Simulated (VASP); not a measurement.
# LaB6: structure and properties in VASP, part 7 of 7

What structure does LaB6 take at this level, and what are its properties? The start is a cell from a database of measured crystal structures.

VASP 6.6.1; PBE with rVV10; plane waves and PAW (La, B).

Still holding for the runs below: This run has no spin polarisation. Its electron count is odd, so without a moment it is a metal by construction.

So far. Step 16 (Volume scan with PBE + rVV10 (run 9)): The run ends at a pressure of 8.03 GPa, with forces up to 0.16 eV/Å.

### Step 17. Volume scan with PBE + rVV10 (run 10)

The input, INCAR:

```
SYSTEM = LaB6
PREC = Accurate
ENCUT = 420
EDIFF = 1E-06
NELM = 100
ISMEAR = -1
SIGMA = 0.05
LREAL = .FALSE.
ALGO = Normal
GGA = PE
LUSE_VDW = .TRUE.
IVDW_NL = 2
BPARAM = 10
CPARAM = 0.0093
LASPH = .TRUE.
NBANDS = 21
LORBIT = 11
LWAVE = .FALSE.
LCHARG = .FALSE.
KPAR = 2
ISIF = 2
```

The input, POSCAR:

```
LaB6
1.0
    4.1194900310      0.0000000000      0.0000000000
    0.0000000000      4.1194900310      0.0000000000
    0.0000000000      0.0000000000      4.1194900310
La B
1 6
Direct
    0.0000000000      0.0000000000      0.0000000000
    0.5000000000      0.5000000000      0.8004891028
    0.5000000000      0.5000000000      0.1995108972
    0.5000000000      0.8004891028      0.5000000000
    0.8004891028      0.5000000000      0.5000000000
    0.5000000000      0.1995108972      0.5000000000
    0.1995108972      0.5000000000      0.5000000000
```

The input, KPOINTS:

```
Automatic mesh
0
Gamma
6 6 6
0 0 0
```

PAW data sets: La and B (PBE family, release 64).

Started as:

```sh
mpirun -np 2 vasp_std
```

The log of the run:

```text
[... set-up lines as in an earlier step ...]
 entering main loop
       N       E                     dE             d eps       ncg     rms          rms(c)
Total rVV10 correction in eV:      0.2909671    30.3005447
Total rVV10 correction in eV:      0.2909671    30.3005447
[... 5 cycles as in an earlier step ...]
Total rVV10 correction in eV:      0.3310787    30.3005448
Total rVV10 correction in eV:      0.3310787    30.3005448
[... 1 cycle as in an earlier step ...]
Total rVV10 correction in eV:      0.3627152    30.3005448
Total rVV10 correction in eV:      0.3627152    30.3005448
[... 1 cycle as in an earlier step ...]
Total rVV10 correction in eV:      0.3651026    30.3005448
Total rVV10 correction in eV:      0.3651026    30.3005448
[... 1 cycle as in an earlier step ...]
Total rVV10 correction in eV:      0.3708094    30.3005448
Total rVV10 correction in eV:      0.3708094    30.3005448
[... 1 cycle as in an earlier step ...]
Total rVV10 correction in eV:      0.3727320    30.3005448
Total rVV10 correction in eV:      0.3727320    30.3005448
[... 1 cycle as in an earlier step ...]
Total rVV10 correction in eV:      0.3735475    30.3005448
Total rVV10 correction in eV:      0.3735475    30.3005448
[... 1 cycle as in an earlier step ...]
Total rVV10 correction in eV:      0.3735691    30.3005448
Total rVV10 correction in eV:      0.3735691    30.3005448
[... 1 cycle as in an earlier step ...]
Total rVV10 correction in eV:      0.3734888    30.3005448
Total rVV10 correction in eV:      0.3734888    30.3005448
[... 1 cycle as in an earlier step ...]
Total rVV10 correction in eV:      0.3735056    30.3005448
Total rVV10 correction in eV:      0.3735056    30.3005448
[... 1 cycle as in an earlier step ...]
Total rVV10 correction in eV:      0.3735323    30.3005448
Total rVV10 correction in eV:      0.3735323    30.3005448
[... 1 cycle as in an earlier step ...]
Total rVV10 correction in eV:      0.3735324    30.3005448
Total rVV10 correction in eV:      0.3735324    30.3005448
Total rVV10 correction in eV:      0.3735329    30.3005448
Total rVV10 correction in eV:      0.3735329    30.3005448
   1 F= -.48641136E+02 E0= -.48636643E+02  d E =-.898641E-02
```

It took 45 s on 2 MPI ranks of AMD EPYC 7R43, shared host; peak memory 0.48 GiB.

OUTCAR, selected parts (step 17):

```text
[... 6 parts as in an earlier step ...]

[... 1 further part left out ...]
[key lines of the parts left out:]
E-fermi :   8.8130
```

The pressure falls from 8.03 to 3.90 GPa.

The run ends at a pressure of 3.90 GPa, with forces up to 0.080 eV/Å.

### Step 18. Volume scan with PBE + rVV10 (run 11)

INCAR is that of step 17.

Edit POSCAR of step 17 so:

```diff
@@ -2,5 +2,5 @@
 1.0
-    4.1194900310      0.0000000000      0.0000000000
-    0.0000000000      4.1194900310      0.0000000000
-    0.0000000000      0.0000000000      4.1194900310
+    4.1473252675      0.0000000000      0.0000000000
+    0.0000000000      4.1473252675      0.0000000000
+    0.0000000000      0.0000000000      4.1473252675
 La B
```

KPOINTS is that of step 17.

Started as:

```sh
mpirun -np 2 vasp_std
```

The log of the run:

```text
[... set-up lines as in an earlier step ...]
 entering main loop
       N       E                     dE             d eps       ncg     rms          rms(c)
Total rVV10 correction in eV:      0.2980908    30.3005447
Total rVV10 correction in eV:      0.2980908    30.3005447
[... 5 cycles as in an earlier step ...]
Total rVV10 correction in eV:      0.3381479    30.3005448
Total rVV10 correction in eV:      0.3381479    30.3005448
[... 1 cycle as in an earlier step ...]
Total rVV10 correction in eV:      0.3696893    30.3005447
Total rVV10 correction in eV:      0.3696893    30.3005447
[... 1 cycle as in an earlier step ...]
Total rVV10 correction in eV:      0.3721218    30.3005447
Total rVV10 correction in eV:      0.3721218    30.3005447
[... 1 cycle as in an earlier step ...]
Total rVV10 correction in eV:      0.3776436    30.3005447
Total rVV10 correction in eV:      0.3776436    30.3005447
[... 1 cycle as in an earlier step ...]
Total rVV10 correction in eV:      0.3796422    30.3005447
Total rVV10 correction in eV:      0.3796422    30.3005447
[... 1 cycle as in an earlier step ...]
Total rVV10 correction in eV:      0.3803985    30.3005447
Total rVV10 correction in eV:      0.3803985    30.3005447
[... 1 cycle as in an earlier step ...]
Total rVV10 correction in eV:      0.3804061    30.3005447
Total rVV10 correction in eV:      0.3804061    30.3005447
[... 1 cycle as in an earlier step ...]
Total rVV10 correction in eV:      0.3803722    30.3005447
Total rVV10 correction in eV:      0.3803722    30.3005447
[... 1 cycle as in an earlier step ...]
Total rVV10 correction in eV:      0.3803770    30.3005447
Total rVV10 correction in eV:      0.3803770    30.3005447
[... 1 cycle as in an earlier step ...]
Total rVV10 correction in eV:      0.3804078    30.3005447
Total rVV10 correction in eV:      0.3804078    30.3005447
[... 1 cycle as in an earlier step ...]
Total rVV10 correction in eV:      0.3804073    30.3005447
Total rVV10 correction in eV:      0.3804073    30.3005447
[... 1 cycle as in an earlier step ...]
Total rVV10 correction in eV:      0.3804068    30.3005447
Total rVV10 correction in eV:      0.3804068    30.3005447
Total rVV10 correction in eV:      0.3804061    30.3005447
Total rVV10 correction in eV:      0.3804061    30.3005447
   1 F= -.48659320E+02 E0= -.48654696E+02  d E =-.924796E-02
```

Run time: 51 s. Hardware: 2 MPI ranks; peak memory 0.47 GiB; 1.7 min of CPU time.

From OUTCAR (step 18):

```text
[... 6 parts as in an earlier step ...]

[... 1 further part left out ...]
[key lines of the parts left out:]
E-fermi :   8.6228
```

The pressure falls from 3.90 to 0.14 GPa.

The run ends at a pressure of 0.14 GPa, with forces up to 0.0053 eV/Å.

### Step 19. Volume scan with PBE + rVV10 (run 12)

INCAR is that of step 18.

Edit POSCAR of step 18 so:

```diff
@@ -2,5 +2,5 @@
 1.0
-    4.1473252675      0.0000000000      0.0000000000
-    0.0000000000      4.1473252675      0.0000000000
-    0.0000000000      0.0000000000      4.1473252675
+    4.1747917982      0.0000000000      0.0000000000
+    0.0000000000      4.1747917982      0.0000000000
+    0.0000000000      0.0000000000      4.1747917982
 La B
```

KPOINTS is that of step 18.

Started as:

```sh
mpirun -np 2 vasp_std
```

The log of the run:

```text
[... set-up lines as in an earlier step ...]
 entering main loop
       N       E                     dE             d eps       ncg     rms          rms(c)
Total rVV10 correction in eV:      0.3051306    30.3005447
Total rVV10 correction in eV:      0.3051306    30.3005447
[... 5 cycles as in an earlier step ...]
Total rVV10 correction in eV:      0.3450860    30.3005445
Total rVV10 correction in eV:      0.3450860    30.3005445
[... 1 cycle as in an earlier step ...]
Total rVV10 correction in eV:      0.3763686    30.3005445
Total rVV10 correction in eV:      0.3763686    30.3005445
[... 1 cycle as in an earlier step ...]
Total rVV10 correction in eV:      0.3793779    30.3005445
Total rVV10 correction in eV:      0.3793779    30.3005445
[... 1 cycle as in an earlier step ...]
Total rVV10 correction in eV:      0.3843877    30.3005445
Total rVV10 correction in eV:      0.3843877    30.3005445
[... 1 cycle as in an earlier step ...]
Total rVV10 correction in eV:      0.3865729    30.3005445
Total rVV10 correction in eV:      0.3865729    30.3005445
[... 1 cycle as in an earlier step ...]
Total rVV10 correction in eV:      0.3871678    30.3005445
Total rVV10 correction in eV:      0.3871678    30.3005445
[... 1 cycle as in an earlier step ...]
Total rVV10 correction in eV:      0.3871643    30.3005445
Total rVV10 correction in eV:      0.3871643    30.3005445
[... 1 cycle as in an earlier step ...]
Total rVV10 correction in eV:      0.3871688    30.3005445
Total rVV10 correction in eV:      0.3871688    30.3005445
[... 1 cycle as in an earlier step ...]
Total rVV10 correction in eV:      0.3871559    30.3005445
Total rVV10 correction in eV:      0.3871559    30.3005445
[... 1 cycle as in an earlier step ...]
Total rVV10 correction in eV:      0.3871775    30.3005445
Total rVV10 correction in eV:      0.3871775    30.3005445
[... 1 cycle as in an earlier step ...]
Total rVV10 correction in eV:      0.3871842    30.3005445
Total rVV10 correction in eV:      0.3871842    30.3005445
Total rVV10 correction in eV:      0.3871813    30.3005445
Total rVV10 correction in eV:      0.3871813    30.3005445
   1 F= -.48645476E+02 E0= -.48640724E+02  d E =-.950494E-02
```

The job ended after 48 s (2 MPI ranks; peak memory 0.47 GiB).

From OUTCAR (step 19):

```text
[... 6 parts as in an earlier step ...]

[... 1 further part left out ...]
[key lines of the parts left out:]
E-fermi :   8.4387
```

The pressure falls from 0.14 to -3.30 GPa, so it vanishes between these two volumes.

### Step 20. Volume scan with PBE + rVV10 (run 13)

INCAR is that of step 19.

Edit POSCAR of step 19 so:

```diff
@@ -2,5 +2,5 @@
 1.0
-    4.1747917982      0.0000000000      0.0000000000
-    0.0000000000      4.1747917982      0.0000000000
-    0.0000000000      0.0000000000      4.1747917982
+    4.2019015955      0.0000000000      0.0000000000
+    0.0000000000      4.2019015955      0.0000000000
+    0.0000000000      0.0000000000      4.2019015955
 La B
```

KPOINTS is that of step 19.

Started as:

```sh
mpirun -np 2 vasp_std
```

The log of the run:

```text
[... set-up lines as in an earlier step ...]
 entering main loop
       N       E                     dE             d eps       ncg     rms          rms(c)
Total rVV10 correction in eV:      0.3120870    30.3005447
Total rVV10 correction in eV:      0.3120870    30.3005447
[... 5 cycles as in an earlier step ...]
Total rVV10 correction in eV:      0.3518781    30.3005442
Total rVV10 correction in eV:      0.3518781    30.3005442
[... 1 cycle as in an earlier step ...]
Total rVV10 correction in eV:      0.3830426    30.3005442
Total rVV10 correction in eV:      0.3830426    30.3005442
[... 1 cycle as in an earlier step ...]
Total rVV10 correction in eV:      0.3861406    30.3005442
Total rVV10 correction in eV:      0.3861406    30.3005442
[... 1 cycle as in an earlier step ...]
Total rVV10 correction in eV:      0.3911169    30.3005442
Total rVV10 correction in eV:      0.3911169    30.3005442
[... 1 cycle as in an earlier step ...]
Total rVV10 correction in eV:      0.3933674    30.3005442
Total rVV10 correction in eV:      0.3933674    30.3005442
[... 1 cycle as in an earlier step ...]
Total rVV10 correction in eV:      0.3938157    30.3005442
Total rVV10 correction in eV:      0.3938157    30.3005442
[... 1 cycle as in an earlier step ...]
Total rVV10 correction in eV:      0.3938099    30.3005442
Total rVV10 correction in eV:      0.3938099    30.3005442
[... 1 cycle as in an earlier step ...]
Total rVV10 correction in eV:      0.3938520    30.3005442
Total rVV10 correction in eV:      0.3938520    30.3005442
[... 1 cycle as in an earlier step ...]
Total rVV10 correction in eV:      0.3938353    30.3005442
Total rVV10 correction in eV:      0.3938353    30.3005442
[... 1 cycle as in an earlier step ...]
Total rVV10 correction in eV:      0.3938542    30.3005442
Total rVV10 correction in eV:      0.3938542    30.3005442
[... 1 cycle as in an earlier step ...]
Total rVV10 correction in eV:      0.3938611    30.3005442
Total rVV10 correction in eV:      0.3938611    30.3005442
Total rVV10 correction in eV:      0.3938590    30.3005442
Total rVV10 correction in eV:      0.3938590    30.3005442
   1 F= -.48602422E+02 E0= -.48597545E+02  d E =-.975438E-02
```

It took 48 s on 2 MPI ranks; peak memory 0.48 GiB.

OUTCAR, selected parts (step 20):

```text
[... 6 parts as in an earlier step ...]

[... 1 further part left out ...]
[key lines of the parts left out:]
E-fermi :   8.2603
```

The pressure falls from -3.30 to -6.42 GPa.

The run ends at a pressure of -6.42 GPa, with forces up to 0.13 eV/Å.

### Step 21. Volume scan with PBE + rVV10 (run 14)

INCAR is that of step 20.

Edit POSCAR of step 20 so:

```diff
@@ -2,5 +2,5 @@
 1.0
-    4.2019015955      0.0000000000      0.0000000000
-    0.0000000000      4.2019015955      0.0000000000
-    0.0000000000      0.0000000000      4.2019015955
+    4.2286660215      0.0000000000      0.0000000000
+    0.0000000000      4.2286660215      0.0000000000
+    0.0000000000      0.0000000000      4.2286660215
 La B
```

KPOINTS is that of step 20.

Started as:

```sh
mpirun -np 2 vasp_std
```

The log of the run:

```text
[... set-up lines as in an earlier step ...]
 entering main loop
       N       E                     dE             d eps       ncg     rms          rms(c)
Total rVV10 correction in eV:      0.3189605    30.3005447
Total rVV10 correction in eV:      0.3189605    30.3005447
[... 5 cycles as in an earlier step ...]
Total rVV10 correction in eV:      0.3586133    30.3005441
Total rVV10 correction in eV:      0.3586133    30.3005441
[... 1 cycle as in an earlier step ...]
Total rVV10 correction in eV:      0.3895543    30.3005440
Total rVV10 correction in eV:      0.3895543    30.3005440
[... 1 cycle as in an earlier step ...]
Total rVV10 correction in eV:      0.3932879    30.3005440
Total rVV10 correction in eV:      0.3932879    30.3005440
[... 1 cycle as in an earlier step ...]
Total rVV10 correction in eV:      0.3977496    30.3005440
Total rVV10 correction in eV:      0.3977496    30.3005440
[... 1 cycle as in an earlier step ...]
Total rVV10 correction in eV:      0.3999574    30.3005440
Total rVV10 correction in eV:      0.3999574    30.3005440
[... 1 cycle as in an earlier step ...]
Total rVV10 correction in eV:      0.4003913    30.3005440
Total rVV10 correction in eV:      0.4003913    30.3005440
[... 1 cycle as in an earlier step ...]
Total rVV10 correction in eV:      0.4003923    30.3005440
Total rVV10 correction in eV:      0.4003923    30.3005440
[... 1 cycle as in an earlier step ...]
Total rVV10 correction in eV:      0.4004395    30.3005440
Total rVV10 correction in eV:      0.4004395    30.3005440
[... 1 cycle as in an earlier step ...]
Total rVV10 correction in eV:      0.4004187    30.3005440
Total rVV10 correction in eV:      0.4004187    30.3005440
[... 1 cycle as in an earlier step ...]
Total rVV10 correction in eV:      0.4004349    30.3005440
Total rVV10 correction in eV:      0.4004349    30.3005440
[... 1 cycle as in an earlier step ...]
Total rVV10 correction in eV:      0.4004423    30.3005440
Total rVV10 correction in eV:      0.4004423    30.3005440
Total rVV10 correction in eV:      0.4004406    30.3005440
Total rVV10 correction in eV:      0.4004406    30.3005440
   1 F= -.48532762E+02 E0= -.48527763E+02  d E =-.999846E-02
```

Elapsed: 47 s, on 2 MPI ranks; peak memory 0.47 GiB; 93 s of CPU time.

OUTCAR, selected parts (step 21):

```text
[... 6 parts as in an earlier step ...]

[... 1 further part left out ...]
[key lines of the parts left out:]
E-fermi :   8.0873
```

The pressure falls from -6.42 to -9.27 GPa.

The run ends at a pressure of -9.27 GPa, with forces up to 0.19 eV/Å.

### Step 22. Comparing the runs

Times are for 2 MPI ranks of AMD EPYC 7R43, shared host. The series side by side:

```csv
no.,volume scale,energy above the lowest point (meV/atom),pressure (GPa),time,memory (GiB)
1,0.94,23.3,12.58,49 s,0.47
2,0.94,23.3,12.58,45 s,0.47
3,0.96,10.18,8.034,50 s,0.46
4,0.96,10.18,8.034,46 s,0.46
5,0.98,2.58,3.902,51 s,0.47
6,0.98,2.58,3.902,45 s,0.48
7,1,0,0.1410,53 s,0.47
8,1,0,0.1410,51 s,0.47
9,1.02,2,-3.296,48 s,0.48
10,1.02,2,-3.296,48 s,0.47
11,1.04,8.16,-6.420,48 s,0.47
12,1.04,8.16,-6.420,48 s,0.48
13,1.06,18.13,-9.267,48 s,0.47
14,1.06,18.13,-9.267,47 s,0.47
```

### Step 23. Fit for PBE + rVV10 (run 2)

This step: Birch-Murnaghan fit, PBE with rVV10; plane waves and PAW (VASP 6.6.1).

This step runs nothing: it gathers the runs above.

Energy above the fitted minimum against volume:

```csv
volume (Å³/atom),energy above the fitted minimum (eV/atom)
9.579,0.0233
9.783,0.0102
9.987,0.00258
10.191,5.1e-6
10.395,0.00200
10.598,0.00817
10.802,0.0181
```

The fitted volume lies +0.10 % from the relaxed one. The atoms bear forces along the scan, since they were held; freeing them would lower the modulus.

### Step 24. Results

```json
{"relaxed volume": "10.19 Å³/atom", "relaxed conventional cell a, b, c": "4.147, 4.147, 4.147 Å", "space group after relaxing, within 0.02 Å": "Pm-3m (No. 221)", "band gap": "none, a metal", "DOS at the Fermi level": "0.869 states/eV/cell", "bulk modulus from the fit": "179 GPa", "volume from the fit": "10.2 Å³/atom", "largest field gradient Vzz": "-13.07 V/Å² on B2"}
```

**Reading.** With PBE + rVV10, LaB6 relaxes to 10.19 Å³/atom in space group Pm-3m (held by the symmetry of the run), comes out as a metal and has a bulk modulus of 179 GPa at fixed shape and positions, an upper bound. Against the listed cell the volume lies -0.7 %. Bands along the symmetry lines (PBE + rVV10): Of the bands kept, 1 crosses the Fermi level on this path. Spin-orbit coupling is left out, and with elements this heavy it would split and shift bands near the Fermi level. With an odd electron count and no spin the cell is a metal by construction. No search among competing phases was made, and a listed structure need not be the one stable at ambient conditions. All values are for a static lattice at zero temperature.

[Lines on the potential files, build, host, timing and source positions are cut from VASP's logs without a mark.]

[Logs are printed without paths, hosts, clocks, repeated set-up lines and the standing remarks that a program may print on its own settings, such as how far it seeks lower states.]

[Hosts, paths, dates, database ids (printed as entryN), source tags and the programs' standing remarks are cut or masked in the printed files.]

[A measured line is paired with the nearest computed mode of its activity, which favours agreement.]

[In band tables of VASP the shares of atoms and orbitals are scaled to a sum of 1 inside the atoms' spheres.]
